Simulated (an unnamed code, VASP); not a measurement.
**ZnS in two plane-wave programs**

One calculation is typed for both programs; each brings its own data sets. How far apart do they land? The cell is taken from a series of runs on this material, whose earlier steps may have relaxed, scaled, displaced or heated it; both programs get it as it stands.

Main program and level: unnamed code; plane waves, with VASP 6.6.1 beside it; PBE.

### 1. Starting point

It takes space group R3m (No. 160, trigonal). Conventional cell: a = 3.926 Å, b = 3.926 Å, c = 9.321 Å, α = 90.00°, β = 90.00°, γ = 120.00°. Nearest to S lie 4 Zn at 2.36 to 2.39 Å. Nearest to Zn lie 4 S at 2.36 to 2.39 Å. Farther neighbours and most contacts between anions are not listed.

### 2. VASP: zone-centre phonons, PBE, pair 1

Second derivatives magnify differences that forces hide, and they need a tight electronic threshold.

Lines of VASP's logs that name or quote its potential files are left out.

File INCAR:

```
SYSTEM = ZnS
PREC = Accurate
ENCUT = 500
EDIFF = 1E-08
NELM = 120
ISMEAR = 0
SIGMA = 0.01
LREAL = .FALSE.
ALGO = Normal
GGA = PE
NBANDS = 15
LORBIT = 11
LWAVE = .FALSE.
LCHARG = .FALSE.
ISIF = 2
IBRION = 8
LEPSILON = .TRUE.
LASPH = .TRUE.
GGA_COMPAT = .FALSE.
EFERMI = MIDGAP
KPAR = 2
```

File POSCAR:

```
ZnS
1.0
   -0.0570585531      2.7192089226      2.7192089226
    2.7192089226     -0.0570585531      2.7192089226
    2.7192089226      2.7192089226     -0.0570585531
S Zn
1 1
Direct
    0.0016506285      0.0016506285      0.0016506285
    0.7483493715      0.7483493715      0.7483493715
```

File KPOINTS:

```
Automatic mesh
0
Gamma
12 12 12
0 0 0
```

PAW data sets: S and Zn (PBE family, release 64).

Launch:

```console
$ mpirun -np 2 vasp_std
```

Numbers of over 12 decimals in the logs are rounded to 6 here.

The log of the run:

```text
[banner, memory and clock lines left out]
running    2 mpi-ranks, on    1 nodes
 distrk:  each k-point on    1 cores,    2 groups
 distr:  one band on    1 cores,    1 groups

 POSCAR found type information on POSCAR S Zn
 POSCAR found :  2 types and       2 ions
 LDA part: xc-table for (Slater+PW92), standard interpolation
 POSCAR, INCAR and KPOINTS ok, starting setup
 FFT: planning ... GRIDC
 FFT: planning ... GRID_SOFT
 FFT: planning ... GRID
 WAVECAR not read
 entering main loop
       N       E                     dE             d eps       ncg     rms          rms(c)
DAV:   1     0.806214541152E+02    0.80621E+02   -0.84129E+03  5670   0.136E+03
DAV:   2    -0.197597632693E+01   -0.82597E+02   -0.77246E+02  6342   0.258E+02
DAV:   3    -0.721457292420E+01   -0.52386E+01   -0.52116E+01  7140   0.622E+01
DAV:   4    -0.726857417786E+01   -0.54001E-01   -0.53985E-01  6811   0.668E+00
DAV:   5    -0.726923040749E+01   -0.65623E-03   -0.65620E-03  7420   0.703E-01    0.627E+00
DAV:   6    -0.685744272912E+01    0.41179E+00   -0.79128E-01  8625   0.311E+01    0.493E+00
DAV:   7    -0.683957177588E+01    0.17871E-01   -0.25347E-01  6664   0.460E+00    0.256E+00
DAV:   8    -0.683890450330E+01    0.66727E-03   -0.51060E-03  6649   0.710E-01    0.677E-01
DAV:   9    -0.683921777386E+01   -0.31327E-03   -0.11358E-03  6937   0.282E-01    0.104E-01
DAV:  10    -0.683938726330E+01   -0.16949E-03   -0.17098E-04  6573   0.156E-01    0.524E-02
DAV:  11    -0.683938929900E+01   -0.20357E-05   -0.38750E-05  7371   0.108E-01    0.622E-03
DAV:  12    -0.683939052457E+01   -0.12256E-05   -0.33017E-06  6649   0.225E-02    0.423E-03
DAV:  13    -0.683939071562E+01   -0.19106E-06   -0.66483E-07  6503   0.996E-03    0.156E-03
DAV:  14    -0.683939069998E+01    0.15644E-07   -0.85424E-08  7196   0.263E-03    0.954E-04
DAV:  15    -0.683939071233E+01   -0.12347E-07   -0.99657E-09  5225   0.164E-03    0.138E-04
DAV:  16    -0.683939071327E+01   -0.94178E-09   -0.28065E-09  4186   0.431E-04
   1 F= -.68393907E+01 E0= -.68393907E+01  d E =0.000000E+00
 Linear response reoptimize wavefunctions to high precision
DAV:   1    -0.683939071416E+01   -0.89358E-09   -0.40241E-10  4522   0.209E-04
DAV:   2    -0.683939071418E+01   -0.20009E-10   -0.30874E-11  3143   0.489E-05
 Linear response G [H, r] |phi>, progress :
  Direction:   1
       N       E                     dE             d eps       ncg     rms
RMM:   1    -0.488517968830E+02   -0.48852E+02    0.12074E+02  9528   0.682E+01
RMM:   2    -0.488416935153E+02    0.10103E-01   -0.86021E+00  9978   0.237E+01
RMM:   3    -0.490535459160E+02   -0.21185E+00   -0.53181E-01 10739   0.548E+00
RMM:   4    -0.490616509900E+02   -0.81051E-02   -0.11346E-02 10845   0.110E+00
RMM:   5    -0.490627332428E+02   -0.10823E-02   -0.18482E-03 11234   0.263E-01
RMM:   6    -0.490627678278E+02   -0.34585E-04   -0.14838E-04 11222   0.702E-02
RMM:   7    -0.490627753743E+02   -0.75464E-05   -0.94037E-05 11376   0.202E-02
RMM:   8    -0.490627712809E+02    0.40933E-05   -0.14216E-04 11440   0.652E-03
RMM:   9    -0.490627699427E+02    0.13383E-05    0.19592E-06 10742   0.232E-03
RMM:  10    -0.490627610322E+02    0.89104E-05   -0.50378E-05  8538   0.108E-03
RMM:  11    -0.490627647002E+02   -0.36680E-05    0.59833E-05  7591   0.651E-04
RMM:  12    -0.490627650520E+02   -0.35170E-06   -0.14215E-04  6793   0.534E-04
RMM:  13    -0.490627688664E+02   -0.38145E-05   -0.85947E-06  6194   0.474E-04
RMM:  14    -0.490627690842E+02   -0.21779E-06   -0.19605E-04  5580   0.467E-04
RMM:  15    -0.490627682155E+02    0.86872E-06   -0.26445E-05  5065   0.459E-04
RMM:  16    -0.490627691037E+02   -0.88816E-06   -0.19558E-04  4708   0.459E-04
 Linear response G [H, r] |phi>, progress :
  Direction:   2
       N       E                     dE             d eps       ncg     rms
RMM:   1    -0.517909458377E+02   -0.51791E+02    0.78018E+01  9701   0.661E+01
RMM:   2    -0.522224850668E+02   -0.43154E+00   -0.79819E+00  9826   0.225E+01
RMM:   3    -0.523647724910E+02   -0.14229E+00   -0.43271E-01 10752   0.497E+00
RMM:   4    -0.523707920396E+02   -0.60195E-02   -0.13345E-02 10979   0.976E-01
RMM:   5    -0.523712479151E+02   -0.45588E-03   -0.16439E-03 11164   0.228E-01
RMM:   6    -0.523712337586E+02    0.14156E-04   -0.17825E-04 11188   0.589E-02
RMM:   7    -0.523712353743E+02   -0.16157E-05   -0.10948E-04 11355   0.170E-02
RMM:   8    -0.523712259042E+02    0.94701E-05   -0.61648E-05 11440   0.572E-03
RMM:   9    -0.523712200446E+02    0.58596E-05    0.12975E-04 10707   0.214E-03
RMM:  10    -0.523712118464E+02    0.81983E-05    0.11070E-04  8544   0.107E-03
RMM:  11    -0.523712081366E+02    0.37097E-05    0.32106E-04  7253   0.668E-04
RMM:  12    -0.523712097240E+02   -0.15874E-05    0.21710E-04  6432   0.557E-04
RMM:  13    -0.523712190751E+02   -0.93511E-05    0.14162E-04  5974   0.498E-04
RMM:  14    -0.523712273903E+02   -0.83152E-05   -0.76051E-06  5585   0.490E-04
[...]
RMM:   5    -0.629279612373E+00   -0.17296E-06   -0.36501E-06 10577   0.696E-03
RMM:   6    -0.629279652991E+00   -0.40619E-07   -0.66501E-07 10478   0.207E-03
RMM:   7    -0.629279662308E+00   -0.93167E-08   -0.12954E-07  9588   0.706E-04
RMM:   8    -0.629279660352E+00    0.19562E-08   -0.20758E-08  6719   0.274E-04
 change of polarisation eV/A/(eV/A) component  1 :     1.259     0.232     0.059
[...]
RMM:  10    -0.618474987631E+00   -0.12954E-04    0.38346E-08 27209   0.509E-04    0.232E-04
RMM:  11    -0.618472545490E+00    0.24421E-05    0.47010E-08 24098   0.317E-04    0.565E-05
RMM:  12    -0.618471943954E+00    0.60154E-06   -0.56757E-08 20868   0.930E-05    0.124E-05
RMM:  13    -0.618472166934E+00   -0.22298E-06   -0.35759E-08 12915   0.407E-05    0.545E-06
 change of polarisation eV/A/(eV/A) component  1 :     1.140     0.176    -0.202
 dielectric tensor                  component  1 :     5.972     0.768    -0.880
 Linear response to external field, progress :
  Direction:   2
       N       E                     dE             d eps       ncg     rms          rms(c)
RMM:   1    -0.578108450831E+00   -0.57811E+00   -0.22947E+00 19654   0.366E+00
RMM:   2    -0.613005739511E+00   -0.34897E-01   -0.15590E-02 26026   0.820E-01    0.149E+00
RMM:   3    -0.582637842712E+00    0.30368E-01   -0.29170E-02 25097   0.876E-01    0.807E-01
RMM:   4    -0.599903733194E+00   -0.17266E-01   -0.20228E-02 25643   0.759E-01    0.224E-01
RMM:   5    -0.616369395113E+00   -0.16466E-01   -0.12736E-03 24770   0.229E-01    0.523E-02
RMM:   6    -0.617041473592E+00   -0.67208E-03   -0.10242E-04 25811   0.642E-02    0.258E-02
RMM:   7    -0.618278057623E+00   -0.12366E-02   -0.19994E-05 24963   0.270E-02    0.485E-03
RMM:   8    -0.618460441864E+00   -0.18238E-03   -0.19156E-06 26590   0.663E-03    0.137E-03
RMM:   9    -0.618462444107E+00   -0.20022E-05   -0.27351E-07 26481   0.233E-03    0.404E-04
RMM:  10    -0.618475352805E+00   -0.12909E-04   -0.23924E-08 27211   0.508E-04    0.232E-04
RMM:  11    -0.618472907158E+00    0.24456E-05    0.34290E-08 24117   0.318E-04    0.563E-05
RMM:  12    -0.618472285333E+00    0.62182E-06    0.64896E-08 20866   0.930E-05    0.124E-05
RMM:  13    -0.618472513920E+00   -0.22859E-06    0.31676E-08 12929   0.407E-05    0.552E-06
 change of polarisation eV/A/(eV/A) component  2 :     0.113     1.140    -0.138
 dielectric tensor                  component  2 :     0.491     5.972    -0.603
 Linear response to external field, progress :
  Direction:   3
       N       E                     dE             d eps       ncg     rms          rms(c)
RMM:   1    -0.578451815754E+00   -0.57845E+00   -0.22981E+00 19646   0.366E+00
RMM:   2    -0.612991692446E+00   -0.34540E-01   -0.15523E-02 26010   0.819E-01    0.149E+00
RMM:   3    -0.582633165610E+00    0.30359E-01   -0.29159E-02 25085   0.876E-01    0.807E-01
RMM:   4    -0.599893135566E+00   -0.17260E-01   -0.20126E-02 25618   0.759E-01    0.224E-01
RMM:   5    -0.616358630921E+00   -0.16465E-01   -0.12329E-03 24770   0.229E-01    0.523E-02
RMM:   6    -0.617043333784E+00   -0.68470E-03   -0.95344E-05 25803   0.640E-02    0.257E-02
RMM:   7    -0.618277993489E+00   -0.12347E-02   -0.11863E-05 24960   0.270E-02    0.484E-03
RMM:   8    -0.618460486295E+00   -0.18249E-03   -0.75875E-07 26593   0.660E-03    0.137E-03
RMM:   9    -0.618462660646E+00   -0.21744E-05   -0.16139E-07 26488   0.231E-03    0.405E-04
RMM:  10    -0.618475641789E+00   -0.12981E-04    0.56122E-08 27178   0.507E-04    0.233E-04
RMM:  11    -0.618473142751E+00    0.24990E-05   -0.16703E-08 24130   0.317E-04    0.567E-05
RMM:  12    -0.618472554628E+00    0.58812E-06   -0.17278E-08 20822   0.927E-05    0.123E-05
RMM:  13    -0.618472775687E+00   -0.22106E-06    0.12905E-08 12961   0.407E-05    0.545E-06
 change of polarisation eV/A/(eV/A) component  3 :     0.176    -0.201     1.140
 dielectric tensor                  component  3 :     0.766    -0.879     5.972
 Linear response DOF=           2
 Linear response progress:
  Degree of freedom:   1/  2
       N       E                     dE             d eps       ncg     rms          rms(c)
RMM:   1    -0.107168044318E+00   -0.10717E+00    0.47839E-02 35905   0.215E+00
RMM:   2    -0.104895486677E+00    0.22726E-02   -0.45880E-03 22998   0.605E-01    0.155E-01
RMM:   3    -0.105331406987E+00   -0.43592E-03   -0.26669E-04 24714   0.129E-01    0.766E-02
RMM:   4    -0.105811430916E+00   -0.48002E-03   -0.50466E-05 25225   0.487E-02    0.155E-02
RMM:   5    -0.105860335388E+00   -0.48904E-04   -0.40530E-06 26077   0.135E-02    0.937E-03
RMM:   6    -0.105847121680E+00    0.13214E-04   -0.47078E-07 25502   0.371E-03    0.488E-03
RMM:   7    -0.105850885183E+00   -0.37635E-05   -0.66391E-08 24449   0.151E-03    0.305E-04
RMM:   8    -0.105850321185E+00    0.56400E-06    0.19043E-08 26598   0.366E-04    0.716E-05
RMM:   9    -0.105849770851E+00    0.55033E-06   -0.49434E-09 25098   0.147E-04    0.530E-05
RMM:  10    -0.105850043914E+00   -0.27306E-06   -0.54377E-09 26494   0.543E-05    0.173E-05
RMM:  11    -0.105850084825E+00   -0.40911E-07   -0.35070E-09 26634   0.215E-05    0.970E-06
RMM:  12    -0.105850077154E+00    0.76717E-08    0.21322E-09 24100   0.980E-06    0.921E-07
 first order change of Fermi-energy   0.23146E+00
 force on displaced ion       1 direction 1 :  -4.859  -0.153  -0.153
 Born effective charge ion    1 direction 1 :  -2.074   0.028   0.028
 Linear response progress:
  Degree of freedom:   2/  2
       N       E                     dE             d eps       ncg     rms          rms(c)
RMM:   1    -0.211553954868E+00   -0.21155E+00   -0.13658E-02 20077   0.202E+00
RMM:   2    -0.209919924709E+00    0.16340E-02   -0.25832E-03 22944   0.388E-01    0.105E-01
RMM:   3    -0.209604723605E+00    0.31520E-03   -0.49818E-05 26966   0.582E-02    0.624E-02
RMM:   4    -0.209156193199E+00    0.44853E-03   -0.14169E-05 26473   0.294E-02    0.285E-03
RMM:   5    -0.209140483989E+00    0.15709E-04   -0.58309E-07 28026   0.397E-03    0.167E-03
RMM:   6    -0.209139902719E+00    0.58127E-06   -0.15102E-07 26881   0.247E-03    0.356E-04
RMM:   7    -0.209140074753E+00   -0.17203E-06   -0.36366E-08 28455   0.379E-04    0.144E-04
RMM:   8    -0.209139743316E+00    0.33144E-06   -0.63555E-09 26901   0.271E-04    0.341E-05
RMM:   9    -0.209139673631E+00    0.69685E-07   -0.19884E-09 28620   0.747E-05    0.124E-05
RMM:  10    -0.209139714770E+00   -0.41139E-07    0.39530E-10 28491   0.269E-05    0.436E-06
RMM:  11    -0.209139737457E+00   -0.22687E-07   -0.68281E-11 27960   0.137E-05    0.674E-07
RMM:  12    -0.209139737559E+00   -0.10205E-09    0.54526E-11 20909   0.733E-06    0.386E-07
 first order change of Fermi-energy  -0.23092E+00
 force on displaced ion       2 direction 1 :  -4.829  -0.171  -0.171
 Born effective charge ion    2 direction 1 :   2.073  -0.028  -0.028
 Born effective charges drift removed
 Linear response finished
```

OUTCAR, selected parts (step 2):

```text
ion  position               nearest neighbor table
   1  0.002  0.002  0.002-   2 2.36   2 2.39   2 2.39   2 2.39
   2  0.748  0.748  0.748-   1 2.36   1 2.39   1 2.39   1 2.39

  LATTYP: Found a trigonal (rhomboedric) cell.
 ALAT       =     3.8459654195
 COS(alpha) =     0.4789110539

 Subroutine GETGRP returns: Found  6 space group operations
 (whereof  6 operations were pure point group operations)

The static configuration has the point symmetry C_3v.

 Found    189 irreducible k-points:

   k-points           NKPTS =    189   k-points in BZ     NKDIM =    189   number of bands    NBANDS=     15

   dimension x,y,z NGX =    28 NGY =   28 NGZ =   28
   dimension x,y,z NGXF=    56 NGYF=   56 NGZF=   56

   ENCUT  =  500.0 eV  36.75 Ry    6.06 a.u.   7.01  7.01  7.01*2*pi/ulx,y,z

   NELECT =      18.0000    total number of electrons

 k-points in reciprocal lattice and weights: Automatic mesh
   0.00000000  0.00000000  0.00000000       0.001
   0.08333333  0.00000000 -0.00000000       0.003
   0.16666667  0.00000000  0.00000000       0.003
   0.25000000  0.00000000  0.00000000       0.003
   0.33333333 -0.00000000 -0.00000000       0.003
   0.41666667  0.00000000 -0.00000000       0.003
   0.50000000  0.00000000  0.00000000       0.002
   0.08333333  0.08333333 -0.00000000       0.003
   0.16666667  0.08333333  0.00000000       0.007
[...]
-0.41666667  0.50000000  0.41666667       0.003
   0.50000000  0.50000000  0.50000000       0.001

 average (electrostatic) potential at core
       1 -88.9215       2 -36.6011

  Total       -0.4422607     -0.4422607     -0.4422607      0.2370481      0.2370481      0.2370481
  in kB      -17.0834011    -17.0834011    -17.0834011      9.1565630      9.1565630      9.1565630
  external PRESSURE =     -17.0834011 kB  Pullay stress =       0.0000000 kB

  energy-cutoff  :      500.00
  volume of cell :       41.48
      direct lattice vectors                 reciprocal lattice vectors
    -0.057058553  2.719208923  2.719208923    -0.178188343  0.182007499  0.182007499
     2.719208923 -0.057058553  2.719208923     0.182007499 -0.178188343  0.182007499
     2.719208923  2.719208923 -0.057058553     0.182007499  0.182007499 -0.178188343

 POSITION                                       TOTAL-FORCE (eV/Angst)
 -----------------------------------------------------------------------------------
      0.00888      0.00888      0.00888         0.000440      0.000440      0.000440
      4.02714      4.02714      4.02714        -0.000440     -0.000440     -0.000440
 -----------------------------------------------------------------------------------
    total drift:                                0.000219      0.000219      0.000220

 MACROSCOPIC STATIC DIELECTRIC TENSOR (including local field effects in DFT)
 ------------------------------------------------------
           5.971572    -0.056094    -0.056094
          -0.056094     5.971572    -0.056094
          -0.056094    -0.056094     5.971572
 ------------------------------------------------------

 PIEZOELECTRIC TENSOR (including local field effects)  for field in x, y, z        (C/m^2)
          XX          YY          ZZ          XY          YZ          ZX
  --------------------------------------------------------------------------------
  x    -0.03324     0.02276     0.02276    -0.00071    -0.70195    -0.00071
  y     0.02276    -0.03324     0.02276    -0.00071    -0.00071    -0.70195
  z     0.02276     0.02276    -0.03324    -0.70195    -0.00071    -0.00071

 BORN EFFECTIVE CHARGES (including local field effects) (in |e|, cummulative output)
 ---------------------------------------------------------------------------------
 ion    1
    1    -2.07351     0.02748     0.02748
    2     0.02748    -2.07351     0.02748
    3     0.02748     0.02748    -2.07351
 ion    2
    1     2.07351    -0.02748    -0.02748
    2    -0.02748     2.07351    -0.02748
    3    -0.02748    -0.02748     2.07351

 Eigenvectors and eigenvalues of the dynamical matrix
 ----------------------------------------------------

   1 f  =    7.661536 THz    48.138853 2PiTHz  255.561345 cm-1    31.685554 meV
             X         Y         Z           dx          dy          dz
      0.008883  0.008883  0.008883    -0.472822   -0.472822   -0.472822
      4.027137  4.027137  4.027137     0.331320    0.331320    0.331320

   2 f  =    7.298710 THz    45.859148 2PiTHz  243.458764 cm-1    30.185026 meV
             X         Y         Z           dx          dy          dz
      0.008883  0.008883  0.008883     0.546788   -0.608617    0.061828
      4.027137  4.027137  4.027137    -0.380955    0.424032   -0.043077

   3 f  =    7.298710 THz    45.859148 2PiTHz  243.458764 cm-1    30.185026 meV
             X         Y         Z           dx          dy          dz
      0.008883  0.008883  0.008883    -0.387081   -0.279992    0.667073
      4.027137  4.027137  4.027137     0.269685    0.195074   -0.464760

   4 f/i=    0.002345 THz     0.014734 2PiTHz    0.078221 cm-1     0.009698 meV
             X         Y         Z           dx          dy          dz
      0.008883  0.008883  0.008883     0.331320    0.331320    0.331320
      4.027137  4.027137  4.027137     0.472822    0.472822    0.472822

   5 f/i=    0.017451 THz     0.109650 2PiTHz    0.582114 cm-1     0.072173 meV
             X         Y         Z           dx          dy          dz
      0.008883  0.008883  0.008883     0.412311   -0.395609   -0.016702
      4.027137  4.027137  4.027137     0.591793   -0.567821   -0.023973

   6 f/i=    0.017451 THz     0.109650 2PiTHz    0.582114 cm-1     0.072173 meV
             X         Y         Z           dx          dy          dz
      0.008883  0.008883  0.008883    -0.218762   -0.247691    0.466453
      4.027137  4.027137  4.027137    -0.313991   -0.355513    0.669503

 MACROSCOPIC STATIC DIELECTRIC TENSOR IONIC CONTRIBUTION
 ------------------------------------------------------
           3.888745    -0.224787    -0.224787
          -0.224787     3.888745    -0.224787
          -0.224787    -0.224787     3.888745
 ------------------------------------------------------

 ELASTIC MODULI CONTR FROM IONIC RELAXATION (kBar)
 Direction    XX          YY          ZZ          XY          YZ          ZX
 --------------------------------------------------------------------------------
 XX          -3.1254     -3.1197     -3.1197    -12.1053    -12.8996    -12.1735
 YY          -3.1197     -3.1254     -3.1197    -12.1735    -12.1053    -12.8996
 ZZ          -3.1197     -3.1197     -3.1254    -12.8996    -12.1735    -12.1053
 XY         -12.1053    -12.1735    -12.8996   -117.5404    -15.0302    -15.0302
 YZ         -12.8996    -12.1053    -12.1735    -15.0302   -117.5404    -15.0302
 ZX         -12.1735    -12.8996    -12.1053    -15.0302    -15.0302   -117.5404
 --------------------------------------------------------------------------------

 PIEZOELECTRIC TENSOR IONIC CONTR  for field in x, y, z        (C/m^2)
          XX          YY          ZZ          XY          YZ          ZX
  --------------------------------------------------------------------------------
  x     0.05932     0.05477     0.05477    -0.00693     0.62960     0.04774
  y     0.05477     0.05932     0.05477     0.04774    -0.00693     0.62960
  z     0.05477     0.05477     0.05932     0.62960     0.04774    -0.00693
```

(Continued in part 2 of 2.)

[Lines on the potential files, build, host, timing and source positions are cut from VASP's logs without a mark.]

[Logs are printed without paths, hosts, clocks, repeated set-up lines and the standing remarks that a program may print on its own settings, such as how far it seeks lower states.]

[Hosts, paths, dates, database ids (printed as entryN), source tags and the programs' standing remarks are cut or masked in the printed files.]

[VASP runs that did not converge can be left out without a line of their own.]
